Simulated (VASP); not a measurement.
# AlZn2SbH12O12 (P1) in VASP: notebook, part 2 of 2

VASP 6.6.1.

## 4. Single point, PBEsol

Input file INCAR:

```
ALGO = Normal
EDIFF = 1E-6
ENCUT = 520
GGA = PS
ISIF = 2
ISMEAR = -1
LASPH = T
LCHARG = T
LELF = T
LREAL = Auto
LVHAR = T
LWAVE = F
NBANDS = 78
NELM = 60
PREC = Accurate
SIGMA = 0.05
```

Input file KPOINTS:

```
k-points
0
Gamma
  2 2 1
```

Input file POSCAR:

```
AlZn2SbH12O12
1.0
    5.5095420000      0.0000000000      0.0000000000
   -2.7547710000      4.7714040000      0.0000000000
    0.0000000000      0.0000000000     10.0003190000
Al Zn Sb H O
1 2 1 12 12
Direct
   -0.0661357018     -0.0077964473     -0.0469485023
    0.6495012345      0.4003433790      1.0282072002
    0.1848898997      0.7195366395     -0.0023799241
    0.0368129066     -0.0664584261      0.5077338033
    0.5296953628      0.4482328472      0.5037739296
    0.5115826686      0.1102400887      0.4045170959
    0.2073900283      0.4402268179      0.5782515538
    1.2324170236      0.9585019420      0.2853908960
    0.4123368808      0.8525163663      0.5644119953
    0.8988773979      0.3014416721      0.3995872532
    0.6050106145      0.6174492875      0.8079242272
    0.1773360916      0.2218843762      0.1704345631
    0.0143569927      0.4267507006      0.8132940559
    0.9176771837      0.8229653159      0.2233928738
    0.3154038698      1.0021997718      0.7833550110
    0.6642098469      0.1149975982      0.2136931832
    0.6075884518      0.7206893401      0.8915115608
    0.0968393463      0.2840673311      0.0906071096
   -0.1019459029      0.3178938526      0.8829418342
    0.9348788164      0.7871268080      0.0967369141
    0.2299117110      1.0307238708      0.8709622163
    0.4757585930      0.0889046494      0.1611748585
    0.6892416715      0.6408176713      0.5538223331
    0.4012135470      0.2033573347      0.4220365370
    0.1703833918      0.2924506078      0.6374296660
    1.0457990512      0.7949022971      0.3220897253
    0.2686817683      0.8408007371      0.6256500418
    0.8050115003      0.1011861498      0.4343261450
```

Potentials or basis: VASP PAW PBE potentials, release 64 (Al, Zn, Sb, H, O).

On the command line:

```sh
$ cat potpaw_PBE.64/Al/POTCAR potpaw_PBE.64/Zn/POTCAR potpaw_PBE.64/Sb/POTCAR potpaw_PBE.64/H/POTCAR potpaw_PBE.64/O/POTCAR > POTCAR
$ mpirun -np 1 vasp_std > vasp.out
```

OUTCAR:

```text
EDIFF = 1E-6
   ENCUT = 520
   GGA = PS
   ISIF = 2
   ISMEAR = -1
   LASPH = T
   LREAL = Auto
   NELM = 60
   PREC = Accurate

 ion  position               nearest neighbor table
   1  0.934  0.992  0.953-  21 1.74  17 1.78  20 1.83  18 1.96  19 2.03   3 2.54   2 2.92
   2  0.650  0.400  0.028-  22 2.00  20 2.03  19 2.19  17 2.33   3 2.59   1 2.92
   3  0.185  0.720  0.998-  20 1.88  21 2.04  19 2.28  18 2.39  22 2.47   1 2.54   2 2.59
   4  0.037  0.934  0.508-  23 1.84  27 1.98  24 2.00  26 2.02  28 2.05  25 2.16
   5  0.530  0.448  0.504-  23 1.10  24 1.43
   6  0.512  0.110  0.405-  24 0.99
   7  0.207  0.440  0.578-  25 0.94
[... 545 lines left out ...]
  in kB        9.4251145    -23.7078009    -30.9215804     24.9968193    -27.8173173     -9.0640650
  external PRESSURE =     -15.0680889 kB  Pullay stress =       0.0000000 kB

 VOLUME and BASIS-vectors are now :
 -----------------------------------------------------------------------------
  energy-cutoff  :      520.00
  volume of cell :      262.89
      direct lattice vectors                 reciprocal lattice vectors
     5.509542000  0.000000000  0.000000000     0.181503290  0.104790959  0.000000000
    -2.754771000  4.771404000  0.000000000     0.000000000  0.209581918  0.000000000
     0.000000000  0.000000000 10.000319000     0.000000000  0.000000000  0.099996810

 POSITION                                       TOTAL-FORCE (eV/Angst)
 -----------------------------------------------------------------------------------
      2.41187      4.73420      9.53082        -1.579241      3.585026      0.883948
      2.47560      1.91020      0.28208        -0.594089     -0.716132      0.157841
     -0.96350      3.43320      9.97652         3.026972     -1.003652      0.462998
     -2.36887      4.45430      5.07750        -0.813316      3.931507      0.640173
      1.68360      2.13870      5.03790         1.538625      0.561999     -0.133187
      2.51490      0.52600      4.04530         0.830010      0.242085      0.453485
[... 20 lines left out ...]
     -0.83590      4.01180      6.25670        -0.427831     -0.656635      0.162982
      4.15650      0.48280      4.34340        -0.272815      1.247504     -1.589423
 -----------------------------------------------------------------------------------
    total drift:                                0.009407     -0.002138      0.003197

  FREE ENERGIE OF THE ION-ELECTRON SYSTEM (eV)
  ---------------------------------------------------
  free  energy   TOTEN  =      -143.8681289728 eV

  energy  without entropy=     -143.8681289629  energy(sigma->0) =     -143.86812897
```

stdout:

```text
POSCAR found type information on POSCAR AlZnSbH O
 POSCAR found :  5 types and      28 ions
 scaLAPACK will be used
 -----------------------------------------------------------------------------
|                                                                             |
|                                                                             |
|     You enforced a specific xc type in the INCAR file but a different       |
|     I HOPE YOU KNOW WHAT YOU ARE DOING!                                     |
|                                                                             |
 -----------------------------------------------------------------------------

 LDA part: xc-table for (Slater+PW92), standard interpolation
 POSCAR, INCAR and KPOINTS ok, starting setup
 FFT: planning ... GRIDC
 FFT: planning ... GRID_SOFT
 FFT: planning ... GRID
 WAVECAR not read
 entering main loop
```

Wall time 4.3 min (1 thread of AMD EPYC 7R13 (Zen 3), shared host); peak memory 0.36 GiB.

What came out:

| Property | Result |
| --- | --- |
| Free energy | -143.8681 eV |
| Pressure | -1.5 GPa |
| Largest force | 4.065 eV/Å |
| Band gap on the k mesh | 1.87 eV, direct |

Forces on the atoms (eV/Å):
```
Al  -1.579  3.585  0.884
Zn  -0.594 -0.716  0.158
Zn   3.027 -1.004  0.463
Sb  -0.813  3.932  0.640
H    1.539  0.562 -0.133
H    0.830  0.242  0.453
H   -0.766  1.330 -0.922
H    0.082 -0.859 -0.127
H    0.949  0.307  0.275
H    0.522 -1.239  0.707
H   -0.810  0.656  0.438
H   -1.432  1.070 -1.930
H    0.856  0.780 -2.814
H    1.807 -1.214 -0.469
H   -1.379  0.178  0.831
H   -2.953 -0.457 -1.815
O    0.193 -1.358 -0.392
O    1.308  0.068  1.264
O   -1.337 -1.222  2.862
O   -1.984 -1.451  0.168
O    2.262 -0.702 -0.833
O    3.383  0.688  0.433
O   -1.345 -1.628  1.136
O   -0.749  1.715  0.143
O    0.560 -3.446  0.907
O   -0.874 -0.409 -0.901
O   -0.428 -0.657  0.163
O   -0.273  1.248 -1.589
```

Caveat: the k mesh is coarse (spacing up to 0.66 Å⁻¹), so the values aren't converged; the PAW data sets were made with another functional, which shifts forces and pressure a little; spin-orbit coupling is left out, which moves the levels of the heavy elements.
